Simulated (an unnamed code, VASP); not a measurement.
# Cross-check of Cs (bcc) between VASP and the unnamed code

One calculation is typed for both programs; each brings its own data sets. How far apart do they land? The cell is taken from a series of runs on this material, whose earlier steps may have relaxed, scaled, displaced or heated it; both programs get it as it stands.

Calculated with the unnamed code; plane waves, with VASP 6.6.1 beside it; PBE0.

**1. Starting point**

Symmetry: Im-3m, No. 229, cubic system. Conventional cell: a = 6.045 Å, b = 6.045 Å, c = 6.045 Å, α = 90.00°, β = 90.00°, γ = 90.00°.

Structure file:

```cif
data_structure
_symmetry_space_group_name_H-M 'Im-3m'
_symmetry_Int_Tables_number 229
_cell_length_a 6.0450
_cell_length_b 6.0450
_cell_length_c 6.0450
_cell_angle_alpha 90.000
_cell_angle_beta 90.000
_cell_angle_gamma 90.000
_cell_volume 220.90
loop_
_atom_site_label
_atom_site_type_symbol
_atom_site_symmetry_multiplicity
_atom_site_Wyckoff_symbol
_atom_site_fract_x
_atom_site_fract_y
_atom_site_fract_z
_atom_site_occupancy
Cs1 Cs 2 a 0.00000 0.00000 0.00000 1
```

**2. VASP: single point, PBE0**

With cell and atoms fixed, the geometry can't cause a difference; cores, projectors, grids and the points listed under the comparison can.

Lines of VASP's logs that name or quote its potential files are left out.

The run reads the wave functions of an earlier VASP run, which isn't shown here.

The input, INCAR:

```
SYSTEM = Cs
PREC = Accurate
ENCUT = 400
EDIFF = 1E-06
NELM = 100
ISMEAR = -1
SIGMA = 0.05
LREAL = .FALSE.
ALGO = Normal
LHFCALC = .TRUE.
AEXX = 0.25
GGA = PE
LASPH = .TRUE.
NBANDS = 10
PRECFOCK = Fast
LORBIT = 11
LWAVE = .FALSE.
LCHARG = .FALSE.
KPAR = 4
ISIF = 2
```

The input, POSCAR:

```
Cs
1.0
   -3.0225000000      3.0225000000      3.0225000000
    3.0225000000     -3.0225000000      3.0225000000
    3.0225000000      3.0225000000     -3.0225000000
Cs
1
Direct
    0.0000000000      0.0000000000      0.0000000000
```

The input, KPOINTS:

```
Automatic mesh
0
Gamma
5 5 5
0 0 0
```

PAW data sets: Cs_sv (PBE family, release 64).

Command:

```console
$ mpirun -np 4 vasp_std
```

Numbers of over 12 decimals in the logs are rounded to 6 here.

The log of the run:

```text
[banner, memory and clock lines left out]
running    4 mpi-ranks, on    1 nodes
 distrk:  each k-point on    1 cores,    4 groups
 distr:  one band on    1 cores,    1 groups

 POSCAR found type information on POSCAR Cs
 POSCAR found :  1 types and       1 ions
 LDA part: xc-table for (Slater+PW92), standard interpolation
 found WAVECAR, reading the header
 POSCAR, INCAR and KPOINTS ok, starting setup
 FFT: planning ... GRIDC
 FFT: planning ... GRID_SOFT
 FFT: planning ... GRID
 reading WAVECAR
 the WAVECAR file was read successfully
 initial charge from wavefunction
 entering main loop
       N       E                     dE             d eps       ncg     rms          rms(c)
DAV:   1    -0.107708540724E+01   -0.10771E+01   -0.33596E-01   206   0.438E+00    0.955E-01
DAV:   2    -0.107884180811E+01   -0.17564E-02   -0.38028E-03   246   0.258E-01    0.616E-01
DAV:   3    -0.107854069513E+01    0.30111E-03   -0.50193E-04   260   0.147E-01    0.366E-01
DAV:   4    -0.107844694229E+01    0.93753E-04   -0.12727E-04   250   0.835E-02    0.216E-01
DAV:   5    -0.107842236907E+01    0.24573E-04   -0.32012E-05   244   0.466E-02    0.127E-01
DAV:   6    -0.107841742410E+01    0.49450E-05   -0.82813E-06   232   0.265E-02    0.749E-02
DAV:   7    -0.107841769233E+01   -0.26824E-06   -0.24093E-06   208   0.156E-02
   1 F= -.10784177E+01 E0= -.10724539E+01  d E =-.119276E-01
```

Parts of OUTCAR (step 2):

```text
ion  position               nearest neighbor table
   1  0.000  0.000  0.000-

  LATTYP: Found a body centered cubic cell.
 ALAT       =     6.0450000000

 Subroutine GETGRP returns: Found 48 space group operations
 (whereof 48 operations were pure point group operations)

The static configuration has the point symmetry O_h .

 Found     10 irreducible k-points:

   k-points           NKPTS =     10   k-points in BZ     NKDIM =    125   number of bands    NBANDS=     10

   dimension x,y,z NGX =    36 NGY =   36 NGZ =   36
   dimension x,y,z NGXF=    72 NGYF=   72 NGZF=   72

   ENCUT  =  400.0 eV  29.40 Ry    5.42 a.u.   8.54  8.54  8.54*2*pi/ulx,y,z

   NELECT =       9.0000    total number of electrons

 k-points in reciprocal lattice and weights: Automatic mesh
   0.00000000  0.00000000  0.00000000       0.008
   0.20000000  0.00000000  0.00000000       0.096
   0.40000000  0.00000000  0.00000000       0.096
   0.20000000  0.20000000  0.00000000       0.192
   0.40000000  0.20000000  0.00000000       0.192
   0.20000000  0.20000000  0.20000000       0.064
  -0.20000000  0.20000000  0.20000000       0.048
  -0.40000000  0.40000000  0.20000000       0.192
  -0.40000000 -0.40000000  0.20000000       0.064
  -0.40000000  0.40000000  0.40000000       0.048

  exchange ACFDT corr.  =         0.00000000  see jH, gK, PRB 81, 115126

 average (electrostatic) potential at core
       1 -47.7298

 E-fermi :   0.7515

 k-point     1 :       0.0000    0.0000    0.0000
  band No.  band energies     occupation
      1     -25.8032      2.00000
      2     -11.5081      2.00000
      3     -11.5081      2.00000
      4     -11.5081      2.00000
      5      -1.8614      2.00000
      6       3.8609      0.00000
      7       3.8609      0.00000
      8       3.8609      0.00000
      9       4.7815      0.00000
     10       4.7815      0.00000

 k-point     2 :       0.2000    0.0000    0.0000
  band No.  band energies     occupation
      1     -25.8001      2.00000
      2     -11.5689      2.00000
      3     -11.5270      2.00000
      4     -11.5082      2.00000
      5      -1.3044      2.00000
      6       3.2312      0.00000
      7       3.4250      0.00000
      8       4.3380      0.00000
      9       4.5581      0.00000
     10       4.7225      0.00000

 k-point     3 :       0.4000    0.0000    0.0000
  band No.  band energies     occupation
      1     -25.7951      2.00000
      2     -11.6612      2.00000
      3     -11.5569      2.00000
      4     -11.5080      2.00000
      5       0.0851      2.00000
      6       2.1301      0.00000
      7       2.9573      0.00000
      8       4.7043      0.00000
      9       5.0354      0.00000
     10       5.6848      0.00000

  Total        0.1273063      0.1273063      0.1273063      0.0000000      0.0000000     -0.0000000
  in kB        1.8467223      1.8467223      1.8467223      0.0000000      0.0000000     -0.0000000
  external PRESSURE =       1.8467223 kB  Pullay stress =       0.0000000 kB

  energy-cutoff  :      400.00
  volume of cell :      110.45
      direct lattice vectors                 reciprocal lattice vectors
    -3.022500000  3.022500000  3.022500000     0.000000000  0.165425972  0.165425972
     3.022500000 -3.022500000  3.022500000     0.165425972  0.000000000  0.165425972
     3.022500000  3.022500000 -3.022500000     0.165425972  0.165425972  0.000000000

 POSITION                                       TOTAL-FORCE (eV/Angst)
 -----------------------------------------------------------------------------------
      0.00000      0.00000      0.00000         0.000000      0.000000     -0.000000
 -----------------------------------------------------------------------------------
    total drift:                               -0.000000      0.000000      0.000000

  FREE ENERGIE OF THE ION-ELECTRON SYSTEM (eV)
  ---------------------------------------------------
  free  energy   TOTEN  =        -1.0784176923 eV

  energy  without entropy=       -1.0664901150  energy(sigma->0) =       -1.07245390

 total charge
# of ion       s       p       d       tot
------------------------------------------
    1        2.157   4.714   0.008   6.879

[... 3 further parts left out ...]
```

The k-mesh is coarse for unscreened exact exchange, which converges slowly with it. The k-mesh is coarse for a metal.

**3. The unnamed code: single point, PBE0**

The unnamed code runs on its default PAW (the set named soft_2) files.

The same cell, functional, mesh and smearing now go to the unnamed code.

The input, input.yaml:

```yaml
crystal:
  lattice:
    - [-3.0225, 3.0225, 3.0225]
    - [3.0225, -3.0225, 3.0225]
    - [3.0225, 3.0225, -3.0225]
  atoms:
    - { symbol: Cs, position: [0.0, 0.0, 0.0] }
basis:
  ecutwfc: 420
  xc_grid: 2
hamiltonian:
  xc: pbe0
kpoints:
  mp_grid: { grid: [5, 5, 5] }
scf:
  occupations: { method: fermi_dirac, width: 0.05 }
  max_iter: 150
output:
  forces: true
  stress: true
checkpoint:
  write: "../Cs.pbe0.run"
  compress: false
  write_wavefunctions: false
  write_every: 100000
```

Command:

```console
$ dft run input.yaml --threads 8 --pin off --max-ram 13189MiB --backend cpu --events-out ev --progress --plain --runs-dir out
```

The log of the run:

```text
Warning: output.stress: scf.convergence.dr2_threshold = 1e-7 eV (the SCF's general default) is looser than the 1e-10 eV advised for a printed stress (1e-10 eV for each atom of the cell: 1). What an SCF threshold leaves in a stress goes as its square root, and in the free energy as the threshold itself, and one threshold admits the most on a small cell: [figures from the program's tests cut] Set scf.convergence.dr2_threshold to 1e-10 eV or tighter. The threshold is an SCF's pass mark: one that does not reach it within its budget of iterations ends unconverged, or closes short of it on a stop that the run arms, and scf.convergence.dr2_threshold's page says what that costs each kind of run
Warning: output.stress: scf.exx.energy_threshold = 1e-6 eV is looser than the 1e-8 eV advised for a stress under a hybrid functional (1e-8 eV for each atom of the cell: 1). Every SCF of the exchange loop can meet its threshold on dr2 while the loop round them stops early: no threshold on dr2 bounds what that leaves in the stress. Set scf.exx.energy_threshold to 1e-8 eV or tighter. The threshold is the loop's pass mark: a loop that does not reach it within its budget of cycles ends unconverged, and scf.exx.energy_threshold's page has the law
Engine: dft, aarch64-unknown-linux-gnu
Pseudopotentials: kind: paw
Pseudopotential: Cs, paw, valence charge 9, recommended cutoff 420 eV (normal), Cs.paw
Functional definition: PBE0
  parameter a = 0.25
  parameter kappa = 0.804
  parameter beta = 0.066725
  exchange = (1 - a)*pbe_x(kappa = kappa, mu = beta*pi^2/3) + a*exact_x
  correlation = pbe_c(beta = beta)
Crystal: 1 atoms, lattice volume = 110.448 Å³
Basis set: ecut = 420 eV, 2171 PW (Γ), exchange–correlation on 72×72×72 points (8 copies of the dense FFT grid, shifted against one another)
Bands: 9, of which v1, the nominal top of the filled ones, is band 5 counted from 1 (4 counted from 0)
Symmetry: 48 space group operations
Space group: Im-3m (ITA 229), of the structure as read, at distance tolerance 4.8e-5 Å
k-points: 10 of 125
Non-local potential: Cs, projectors of the file, l = 0: 3, l = 1: 2, l = 2: 2, l = 3: 2
PAW form: soft (Blöchl's): semilocal exchange-correlation on the pseudo side does not see the compensation charge
PAW frozen core: Cs, regenerated for the run's functional, and the local potential with it (the file was generated under x = pbe(κ = 0.804, μ = 0.219515), c = pbe(β = 0.066725))
PAW one-centre angular grid: Cs, 194 points (default); XC on 64 Gauss nodes
Initial density: superposition of atomic densities (neutral atoms: chi_scale 0, normalization atom), corrected by the library's trained network
Initial wavefunctions: pseudopotential atomic-orbital guess
Functional: x = pbe(κ = 0.804, μ = 0.219515), c = pbe(β = 0.066725), warm-up for x = 0.75 pbe(κ = 0.804, μ = 0.219515) + 0.25 exact, c = pbe(β = 0.066725)
SCF iter   1: F=—  HF=-5670.774008 eV  |F-HF|=—  |Δ(HF+E_count)|=         —  Δρ=3.58e-4  dr2=1.10e-4  ethr=1.77e-3  ⟨swp⟩=14.6  Hψ=654  notcnv=1
preconditioner: auto → none  [insulator: Δε(μ)=0.361 eV  Ē_g=2.801 eV  σ=0.050 eV  W_gap=0.69  n_scr=12 (ndim 8)  ℏωp=3.5 eV  f_vac=0.000  D(μ)=1.67/eV (n_scr^D=12)]
SCF iter   2: F=—  HF=-5670.774333 eV  |F-HF|=—  |Δ(HF+E_count)|=   3.25e-4  Δρ=1.54e-4  dr2=1.92e-5  ethr=1.22e-6  ⟨swp⟩=6.4  Hψ=358  notcnv=0  defer=5
iter 3 solved again at ethr=2.90e-9 eV; its pass at ethr=2.14e-7 eV (dr2=2.61e-7 eV) is discarded
SCF iter   3: F=—  HF=-5670.774347 eV  |F-HF|=—  |Δ(HF+E_count)|=   1.45e-5  Δρ=1.62e-5  dr2=1.67e-7  ethr=2.90e-9  ⟨swp⟩=4.4  Hψ=401  notcnv=0  defer=1
eigensolver tolerance schedule: the retry pair's looser diagonalisation over-reported the residual by 0.56 of it (diagonalisation noise at 0.58 of the residual, at the tolerance the schedule requests for it); recorded, not acted on — ethr = c·dr2/N_el stays at c = 1.0e-1
SCF iter   4: F=—  HF=-5670.774348 eV  |F-HF|=—  |Δ(HF+E_count)|=   9.46e-7  Δρ=2.79e-6  dr2=3.05e-9  ethr=1.85e-9  ⟨swp⟩=3.0  Hψ=188  notcnv=0
SCF iter   5: F=-5670.774348 eV  HF=-5670.774348 eV  |F-HF|=2.73e-11  |Δ(HF+E_count)|=   3.23e-8  Δρ=2.37e-7  dr2=7.18e-11  ethr=3.38e-11  ⟨swp⟩=4.5  Hψ=213  notcnv=0
SCF 1 converged in 5 iterations: F = -5670.774348 eV  dr2 = 7.18e-11
  greatest PAW one-centre occupation: 0.930 electrons in one spin orbital (limit 2), on the Cs atom at site 0 (counted from 0), in its partial waves of l = 0
Initial density: handed on by an earlier stage of this run
Initial wavefunctions: those handed on with the density
Functional: x = 0.75 pbe(κ = 0.804, μ = 0.219515) + 0.25 exact, c = pbe(β = 0.066725)
Frozen-core exchange: fock
iter 1 solved again at ethr=3.15e-6 eV; its pass at ethr=1.00e-1 eV (dr2=2.84e-4 eV) is discarded
SCF iter   1: F=—  HF=-5674.674198 eV  |F-HF|=—  |Δ(HF+E_count)|=         —  Δρ=8.12e-4  dr2=5.23e-4  ethr=3.15e-6  ⟨swp⟩=9.6  Hψ=627  notcnv=0
preconditioner: auto → none  [insulator: Δε(μ)=0.668 eV  Ē_g=3.773 eV  σ=0.050 eV  W_gap=0.69  n_scr=12 (ndim 8)  ℏωp=3.5 eV  f_vac=0.000  D(μ)=1.65/eV (n_scr^D=12)]
SCF iter   2: F=—  HF=-5674.674236 eV  |F-HF|=—  |Δ(HF+E_count)|=   3.79e-5  Δρ=3.81e-4  dr2=2.30e-4  ethr=3.15e-6  ⟨swp⟩=2.0  Hψ=136  notcnv=0
SCF iter   3: F=—  HF=-5674.674287 eV  |F-HF|=—  |Δ(HF+E_count)|=   5.09e-5  Δρ=4.58e-5  dr2=1.65e-4  ethr=7.69e-7  ⟨swp⟩=2.7  Hψ=148  notcnv=0
SCF iter   4: F=—  HF=-5674.675541 eV  |F-HF|=—  |Δ(HF+E_count)|=   1.25e-3  Δρ=6.64e-5  dr2=1.07e-5  ethr=1.63e-8  ⟨swp⟩=5.8  Hψ=368  notcnv=0  defer=2
SCF iter   5: F=—  HF=-5674.675543 eV  |F-HF|=—  |Δ(HF+E_count)|=   2.12e-6  Δρ=8.95e-6  dr2=6.46e-6  ethr=1.63e-8  ⟨swp⟩=2.7  Hψ=146  notcnv=0
SCF iter   6: F=-5674.675581 eV  HF=-5674.675581 eV  |F-HF|=1.18e-8  |Δ(HF+E_count)|=   3.75e-5  Δρ=1.14e-5  dr2=4.64e-7  ethr=7.16e-10  ⟨swp⟩=5.8  Hψ=382  notcnv=0  defer=6
SCF 2 stopped early in 6 iterations: F = -5674.675581 eV  dr2 = 4.64e-7
  greatest PAW one-centre occupation: 0.932 electrons in one spin orbital (limit 2), on the Cs atom at site 0 (counted from 0), in its partial waves of l = 0
hybrid outer 1: dexx = +1.603e-3 eV, tail = 4.42e-6 eV
Frozen-core exchange: fock
SCF iter   1: F=—  HF=-5674.675642 eV  |F-HF|=—  |Δ(HF+E_count)|=         —  Δρ=1.37e-5  dr2=9.11e-7  ethr=2.46e-7  ⟨swp⟩=5.3  Hψ=230  notcnv=0
preconditioner: auto → none  [insulator: Δε(μ)=0.664 eV  Ē_g=3.781 eV  σ=0.050 eV  W_gap=0.69  n_scr=12 (ndim 8)  ℏωp=3.5 eV  f_vac=0.000  D(μ)=1.65/eV (n_scr^D=12)]
SCF iter   2: F=—  HF=-5674.675642 eV  |F-HF|=—  |Δ(HF+E_count)|=   2.89e-8  Δρ=3.57e-6  dr2=8.33e-7  ethr=1.02e-9  ⟨swp⟩=3.5  Hψ=185  notcnv=0
SCF iter   3: F=—  HF=-5674.675659 eV  |F-HF|=—  |Δ(HF+E_count)|=   1.62e-5  Δρ=3.17e-6  dr2=3.08e-8  ethr=1.20e-10  ⟨swp⟩=4.5  Hψ=259  notcnv=0  defer=6
SCF iter   4: F=-5674.675659 eV  HF=-5674.675659 eV  |F-HF|=1.65e-9  |Δ(HF+E_count)|=   1.30e-8  Δρ=1.38e-6  dr2=7.30e-9  ethr=1.20e-10  ⟨swp⟩=3.3  Hψ=198  notcnv=0  defer=3
SCF 3 converged in 4 iterations: F = -5674.675659 eV  dr2 = 7.30e-9
  Residual-converged pass: ⟨swp⟩=3.1  Hψ=179  notcnv=0  max |occ|·‖R‖ = 1.9e-6 eV (tolerance 2.4e-6 eV)  dr2=7.43e-9  dr2_onsite=1.73e-10  max |Δocc| = 3.4e-13
hybrid outer 2: dexx = +1.906e-7 eV, tail = 1.73e-8 eV, Δε = 1.08e-3 eV (about 6.80e-5 eV left of the loop's levels)
hybrid SCF converged: 2 outer / 10 inner (+5 warm-up), last move |dexx| = 1.91e-7 eV, tail = 1.73e-8 eV
Stability not checked: this state was not tested for a lower state beside it, because the functional holds exact exchange (a hybrid, or Hartree-Fock), whose exchange loop this test does not read (fock_operator; see scf.lower_state_search)
Free energy (F): -5674.675659 eV
Frozen-core exchange: fock
Harris-Foulkes:  -5674.675659 eV  (|F-HF|=1.65e-9)
Internal energy: -5674.663730 eV  (E = F + TS)
E sigma→0 (E₀):  -5674.669695 eV
Entropy (-TS):   -0.011929 eV (-11.929 meV/atom)
Fermi energy:    2.595829 eV
--- Per-component energies (eV) ---
  E_band       = -104.626053
  E_kinetic    = 140.741646
  E_local      = -385.703111  (includes V_loc(G=0)·N_el)
  E_nonlocal   = 30.269406
  E_hartree    = 134.784866
  E_xc         = -133.287392
  E_vxc        = -96.462389  (∫ρ·V_xc dr)
  E_exx        = -19.133477  (= α·E_x^exact, valence–valence)
  E_paw        = -5091.083427  (= ΣΔE_a)
  E_vpaw       = -24.775084  (= ΣTr[D̂ρ^β])
  E_aug_tail   = -0.000001  (compensation charges beyond the density's cutoff)
  E_ewald      = -351.091596
  E_core_change = -0.160644  (= ΣΔE_core)
  E_smearing   = -0.011929  (= −TS)
  E_closure    = -0.000001  (closes the sum)
  Σ components = -5674.675659   (vs F -5674.675659, Δ=9.09e-13)
--- Forces (eV/Å), atoms counted from 1 ---
  atom   1  Cs     0.00000000    -0.00000000     0.00000000
  max |Σ_I F_I| component: 1.15e-31 eV/Å
--- Stress (GPa, compression-positive) ---
        0.218210      -0.000000       0.000000
        0.000000       0.218210       0.000000
        0.000000       0.000000       0.218210
  P = ⅓ Tr σ = 0.2182 GPa (2.182 kbar)
--- Band table (eV; the first three rows and the last of 10) ---
  k-point 0: bands = ["-23.9236", "-9.6474", "-9.6474", "-9.6474", "0.0051", "5.7051", "5.7051"]
  k-point 1: bands = ["-23.9204", "-9.7085", "-9.6665", "-9.6475", "0.5372", "5.0712", "5.2675"]
  k-point 2: bands = ["-23.9153", "-9.8013", "-9.6965", "-9.6472", "1.9707", "3.9714", "4.8020"]
  k-point 9: bands = ["-23.9088", "-9.7638", "-9.7528", "-9.7528", "3.4326", "3.7378", "5.6961"]
  guard bands above this table: 2 of the run's 9 bands. The solve was not asked for them (output.publish_guard_bands: true or output.eigenvalues: true publishes all)
```

Elapsed: 9 s, on 8 threads of Arm Neoverse V2, shared host.

The run ends at a pressure of 0.22 GPa.

**4. Differences**

Known differences besides the potentials themselves: exact exchange at q = 0 is treated differently, which shows on coarse meshes; VASP keeps PBE cores, the unnamed code makes them for the functional; the cutoff is 420 eV in the unnamed code and 400 eV in VASP; VASP takes a coarser grid for exact exchange (PRECFOCK = Fast). Total energies have different zeros and are not compared.

Both answers:

```tsv
quantity	unnamed code	VASP	difference
pressure (GPa)	0.22	0.18	+0.03
```

**5. Outcome**

| Item | Value |
| --- | --- |
| difference in pressure (single point, PBE0) | 0.034 GPa |

**Reading.** The difference in pressure is 0.034 GPa (single point, PBE0), within the 1 GPa picked in this series as the mark of a large difference. Such differences can come from data sets, numerical settings and the points named under the comparisons, not from the functional's error against experiment.

[Lines on the potential files, build, host, timing and source positions are cut from VASP's logs without a mark.]

[Logs are printed without paths, hosts, clocks, repeated set-up lines and the standing remarks that a program may print on its own settings, such as how far it seeks lower states.]

[Hosts, paths, dates, database ids (printed as entryN), source tags and the programs' standing remarks are cut or masked in the printed files.]

[VASP runs that did not converge can be left out without a line of their own.]
